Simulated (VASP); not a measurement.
# ZnAg (Pm-3m) in VASP: a series of runs

ZnAg is run at these levels: PBEsol; tasks: single point.

All numbers are computed with VASP 6.6.1; they aren't measurements. Logs are shortened: lines on timing, memory, paths and dates and some standing lists are left out, and cuts for length are marked.

### Step 1. The cell of the first run

The structure is cubic, space group Pm-3m (No. 221). Conventional cell: a = 2.986 Å, b = 2.986 Å, c = 2.986 Å, α = 90.00°, β = 90.00°, γ = 90.00°. Within 3.4 Å of Zn (site symmetry m-3m) lie 8 Ag at 2.59 Å and 6 Zn at 2.99 Å. Within 3.4 Å of Ag (site symmetry m-3m) lie 8 Zn at 2.59 Å and 6 Ag at 2.99 Å.

### Step 2. Single point, PBEsol (13.32 Å³/atom)

Contents of INCAR:

```
SYSTEM = ZnAg
PREC = Accurate
ENCUT = 520
EDIFF = 1E-6
ISMEAR = 0
SIGMA = 0.1
LREAL = .FALSE.
LASPH = .TRUE.
NELM = 80
ALGO = Fast
ISIF = 2
LWAVE = .FALSE.
LCHARG = .FALSE.
GGA = PS
NBANDS = 18
```

Contents of KPOINTS:

```
regular mesh
0
G
  14 14 14
  0 0 0
```

Contents of POSCAR:

```
ZnAg
1.0
    2.9863735723      0.0000000000      0.0000000000
    0.0000000000      2.9863735723      0.0000000000
    0.0000000000      0.0000000000      2.9863735723
Zn Ag
1 1
Direct
    0.5000000000      0.5000000000      0.5000000000
    0.0000000000      0.0000000000      0.0000000000
```

Potentials or basis: VASP PAW PBE potentials, release 64 (Zn, Ag).

Launch:

```sh
$ cat potpaw_PBE.64/Zn/POTCAR potpaw_PBE.64/Ag/POTCAR > POTCAR
$ mpirun -np 1 vasp_std > vasp.out
```

OUTCAR:

```text
SYSTEM = ZnAg
   PREC = Accurate
   ENCUT = 520
   EDIFF = 1E-6
   ISMEAR = 0
   LREAL = .FALSE.
   LASPH = .TRUE.
   NELM = 80
   ISIF = 2
   GGA = PS

 ion  position               nearest neighbor table
   1  0.500  0.500  0.500-   2 2.59   2 2.59   2 2.59   2 2.59   2 2.59   2 2.59   2 2.59   2 2.59

   2  0.000  0.000  0.000-   1 2.59   1 2.59   1 2.59   1 2.59   1 2.59   1 2.59   1 2.59   1 2.59

  LATTYP: Found a simple cubic cell.
 ALAT       =     2.9863735723

  Lattice vectors:

 A1 = (   2.9863735723,   0.0000000000,   0.0000000000)
 A2 = (   0.0000000000,   2.9863735723,   0.0000000000)
 A3 = (   0.0000000000,   0.0000000000,   2.9863735723)

Analysis of symmetry for initial positions (statically):
=====================================================================
 Subroutine PRICEL returns:
 Original cell was already a primitive cell.

 Routine SETGRP: Setting up the symmetry group for a
 simple cubic supercell.

 Subroutine GETGRP returns: Found 48 space group operations
 (whereof 48 operations were pure point group operations)
 out of a pool of 48 trial point group operations.

The static configuration has the point symmetry O_h .

Analysis of symmetry for dynamics (positions and initial velocities):
=====================================================================
 Subroutine PRICEL returns:
 Original cell was already a primitive cell.

 Routine SETGRP: Setting up the symmetry group for a
 simple cubic supercell.

 Subroutine GETGRP returns: Found 48 space group operations
 (whereof 48 operations were pure point group operations)
 out of a pool of 48 trial point group operations.

The dynamic configuration has the point symmetry O_h .

 Subroutine INISYM returns: Found 48 space group operations
 (whereof 48 operations are pure point group operations),
 and found     1 'primitive' translations

----------------------------------------------------------------------------------------

                                     Primitive cell

  volume of cell :      26.6338

  direct lattice vectors                    reciprocal lattice vectors
     2.986373572  0.000000000  0.000000000     0.334854289  0.000000000  0.000000000
     0.000000000  2.986373572  0.000000000     0.000000000  0.334854289  0.000000000
     0.000000000  0.000000000  2.986373572     0.000000000  0.000000000  0.334854289

  length of vectors
     2.986373572  2.986373572  2.986373572     0.334854289  0.334854289  0.334854289

  position of ions in fractional coordinates (direct lattice)
     0.500000000  0.500000000  0.500000000
     0.000000000  0.000000000  0.000000000

  ion indices of the primitive-cell ions
   primitive index   ion index
                 1           1
                 2           2

----------------------------------------------------------------------------------------

 KPOINTS: regular mesh

Automatic generation of k-mesh.
 Grid dimensions read from file:
 generate k-points for:   14   14   14

 Generating k-lattice:

  Cartesian coordinates                     Fractional coordinates (reciprocal lattice)
     0.023918164  0.000000000  0.000000000     0.071428571  0.000000000  0.000000000
     0.000000000  0.023918164  0.000000000     0.000000000  0.071428571  0.000000000
     0.000000000  0.000000000  0.023918164     0.000000000  0.000000000  0.071428571

  Length of vectors
     0.023918164  0.023918164  0.023918164

  Shift w.r.t. Gamma in fractional coordinates (k-lattice)
     0.000000000  0.000000000  0.000000000

 Subroutine IBZKPT returns following result:
 ===========================================

 Found    120 irreducible k-points:

 Following reciprocal coordinates:
            Coordinates               Weight
  0.000000  0.000000  0.000000      1.000000
  0.071429  0.000000  0.000000      6.000000
  0.142857  0.000000  0.000000      6.000000
  0.214286  0.000000  0.000000      6.000000
  0.285714  0.000000  0.000000      6.000000
  0.357143  0.000000  0.000000      6.000000
[... 16 lines left out ...]
  0.285714  0.214286  0.000000     24.000000
  0.357143  0.214286  0.000000     24.000000
 [... further k-points ...]
   k-points           NKPTS =    120   k-points in BZ     NKDIM =    120   number of bands    NBANDS=     18
   number of dos      NEDOS =    301   number of ions     NIONS =      2
   total plane-waves  NPLWV =  13824
   dimension x,y,z NGX =    24 NGY =   24 NGZ =   24
   dimension x,y,z NGXF=    48 NGYF=   48 NGZF=   48
   ions per type =               1   1
   NGX,Y,Z   is equivalent  to a cutoff of  13.36, 13.36, 13.36 a.u.
   NGXF,Y,Z  is equivalent  to a cutoff of  26.72, 26.72, 26.72 a.u.
 SYSTEM =  ZnAg
   PREC   = accura    normal or accurate (medium, high low for compatibility)
   ISTART =      0    job   : 0-new  1-cont  2-samecut
   ICHARG =      2    charge: 1-file 2-atom 10-const
   ISPIN  =      1    spin polarized calculation?
   LNONCOLLINEAR =      F non collinear calculations
   LSORBIT =      F    spin-orbit coupling
   LASPH  =      T    aspherical Exc in radial PAW
   ENCUT  =  520.0 eV  38.22 Ry    6.18 a.u.   5.55  5.55  5.55*2*pi/ulx,y,z
   NELM   =     80;   NELMIN=  2; NELMDL= -5     # of ELM steps
   EDIFF  = 0.1E-05   stopping-criterion for ELM
   LREAL  =      F    real-space projection
   EDIFFG = 0.1E-04   stopping-criterion for IOM
   NSW    =      0    number of steps for IOM
   IBRION =     -1    ionic relax: 0-MD 1-quasi-New 2-CG
   NFREE  =      0    steps in history (QN), initial steepest desc. (CG)
   ISIF   =      2    stress and relaxation
   ISYM   =      2    0-nonsym 1-usesym 2-fastsym
   POTIM  = 0.5000    time-step for ionic-motion
   TEBEG  =    0.0;   TEEND  =   0.0 temperature during run
   PSTRESS=    0.0 pullay stress
   NELECT =      23.0000    total number of electrons
   NUPDOWN=      -1.0000    fix difference up-down
   EMIN   =  10.00;   EMAX   =-10.00  energy-range for DOS
   EFERMI =   0.00;   METHOD = LEGACY
   ISMEAR =     0;   SIGMA  =   0.10  broadening in eV -4-tet -1-fermi 0-gaus
   EFERMI_NEDOS =   21; number of points for ismear=-14 and -15
   IALGO  =     68    algorithm
   IMIX   =      4    mixing-type and parameters
     AMIX     =   0.40;   BMIX     =  1.00
     AMIX_MAG =   1.60;   BMIX_MAG =  1.00
  volume/ion in A,a.u.               =      13.32        89.87
  Fermi-wavevector in a.u.,A,eV,Ry     =   1.558978  2.946041 33.067767  2.430412
  Thomas-Fermi vector in A             =   2.662404
   LORBIT       =      0    0 simple, 1 ext, 2 COOP (PROOUT), +10 PAW based schemes
   GGA     = PS    functional components
   LHFCALC =     F    Hartree Fock is set to
   AEXX    =    0.0000 exact exchange contribution
   IVDW    =     0    specifies the selected vdW correction
   LEPSILON=     F    determine dielectric tensor
   LRPA    =     F    only Hartree local field effects (RPA)
 non-spin polarized calculation
 RMM-DIIS sequential band-by-band and
 Gauss-broadening in eV      SIGMA  =   0.10
  energy-cutoff  :      520.00
  volume of cell :       26.63
 maximum number of plane-waves:       739
 NGX is ok and might be reduce to    24
   NGX = 11   NGY = 11   NGZ = 11

 number of electron      23.0000021 magnetization

 Free energy of the ion-electron system (eV)
  ---------------------------------------------------
  ext. energy  EPLUGINS =         0.00000000
  ---------------------------------------------------
  free energy    TOTEN  =        -4.81032158 eV

  energy without entropy =       -4.80901694  energy(sigma->0) =       -4.80966926

 E-fermi :   8.2592     XC(G=0): -13.2119

 val. band max:        8.1141113392   @ k =   0.3571   0.2143   0.1429
 cond. band min:       8.2819642414   @ k =   0.4286   0.3571   0.2143
 fundamental gap:      0.1678529022
 Fermi energy:         8.2592459411

 k-point     1 :       0.0000    0.0000    0.0000
  band No.  band energies     occupation
      1      -2.6999      2.00000
      2      -0.5431      2.00000
      3      -0.5431      2.00000
      4       0.4476      2.00000
      5       0.4476      2.00000
      6       0.4476      2.00000
[... 10 lines left out ...]
     17      20.8749      0.00000
     18      28.3162      0.00000

 k-point     2 :       0.0714    0.0000    0.0000
  band No.  band energies     occupation
      1      -2.6039      2.00000
      2      -0.5165      2.00000
      3      -0.5082      2.00000
      4       0.4468      2.00000
      5       0.4468      2.00000
      6       0.4587      2.00000
[... 10 lines left out ...]
     17      21.5405      0.00000
     18      28.0830      0.00000

 k-point     3 :       0.1429    0.0000    0.0000
  band No.  band energies     occupation
      1      -2.3204      2.00000
      2      -0.4390      2.00000
      3      -0.4098      2.00000
      4       0.4456      2.00000
      5       0.4456      2.00000
      6       0.4905      2.00000
[... 10 lines left out ...]
     17      23.4722      0.00000
     18      27.3440      0.00000

 k-point     4 :       0.2143    0.0000    0.0000
  band No.  band energies     occupation
      1      -1.8654      2.00000
      2      -0.3183      2.00000
      3      -0.2653      2.00000
      4       0.4460      2.00000
      5       0.4460      2.00000
      6       0.5378      2.00000
[... 375 lines left out ...]
      4       0.2720      2.00000
      5       0.5013      2.00000
      6       0.5986      2.00000
[... 10 lines left out ...]
     17      25.1472      0.00000
     18      25.9023      0.00000

 k-point    23 :       0.2857    0.2143    0.0000
  band No.  band energies     occupation
      1      -0.8195      2.00000
      2      -0.1469      2.00000
      3       0.1697      2.00000
      4       0.2330      2.00000
      5       0.5553      2.00000
      6       0.6355      2.00000
[... 10 lines left out ...]
     17      25.0395      0.00000
     18      25.7303      0.00000

 k-point    24 :       0.3571    0.2143    0.0000
  band No.  band energies     occupation
      1      -0.5243      2.00000
      2      -0.1203      2.00000
      3       0.2224      2.00000
      4       0.3054      2.00000
      5       0.4813      2.00000
      6       0.9236      2.00000
[... 10 lines left out ...]
     17      24.1852      0.00000
     18      24.3181      0.00000

 [... further k-points ...]
[... 5 lines left out ...]
  --------------------------------------------------------------------------------------
  -------------------------------------------------------------------------------------
  Total        3.5163578      3.5163578      3.5163578      0.0000000     -0.0000000     -0.0000000
  in kB      211.5296462    211.5296462    211.5296462      0.0000000     -0.0000000     -0.0000000
  external PRESSURE =     211.5296462 kB  Pullay stress =       0.0000000 kB

 VOLUME and BASIS-vectors are now :
 -----------------------------------------------------------------------------
  energy-cutoff  :      520.00
  volume of cell :       26.63
      direct lattice vectors                 reciprocal lattice vectors
     2.986373572  0.000000000  0.000000000     0.334854289  0.000000000  0.000000000
     0.000000000  2.986373572  0.000000000     0.000000000  0.334854289  0.000000000
     0.000000000  0.000000000  2.986373572     0.000000000  0.000000000  0.334854289

 POSITION                                       TOTAL-FORCE (eV/Angst)
 -----------------------------------------------------------------------------------
      1.49319      1.49319      1.49319         0.000000      0.000000      0.000000
      0.00000      0.00000      0.00000         0.000000      0.000000      0.000000
 -----------------------------------------------------------------------------------
    total drift:                                0.000000      0.000000     -0.000000

  FREE ENERGIE OF THE ION-ELECTRON SYSTEM (eV)
  ---------------------------------------------------
  free  energy   TOTEN  =        -4.8103215838 eV

  energy  without entropy=       -4.8090169362  energy(sigma->0) =       -4.80966926
```

Wall time 23 s (1 thread of Intel Xeon Platinum 8488C (Sapphire Rapids), shared host); peak memory 0.18 GiB.

Results:

```yaml
Free_energy: -4.8103 eV
Pressure: 21.2 GPa
Band_gap_on_the_k_mesh: zero (an odd number of electrons rules out a gap without spin polarisation)
```

Levels at points of the mesh, in eV from the Fermi level:
```tsv
k point	band 8	band 9	band 10	band 11	band 12	band 13	band 14	band 15	band 16	band 17
(0.00, 0.00, 0.00)	-6.07	-4.68	-4.68	-4.68	5.62	5.62	5.62	12.17	12.17	12.62
(0.50, 0.00, 0.00)	-5.86	-5.86	-5.72	-4.94	-2.78	11.37	11.86	11.86	12.52	12.52
(0.50, 0.50, 0.00)	-4.86	-4.86	-4.28	-2.30	-2.30	2.23	2.83	11.83	13.97	13.97
(0.50, 0.50, 0.50)	-7.31	-4.23	-4.23	2.25	4.32	4.32	4.32	5.34	5.34	5.34
```

Caveat: the cell stands under pressure; the PAW data sets were made with another functional, which shifts forces and pressure a little.

(Part 1 of 2 ends here.)

The gap in the log of VASP goes by the Fermi energy; the results here count the filled bands.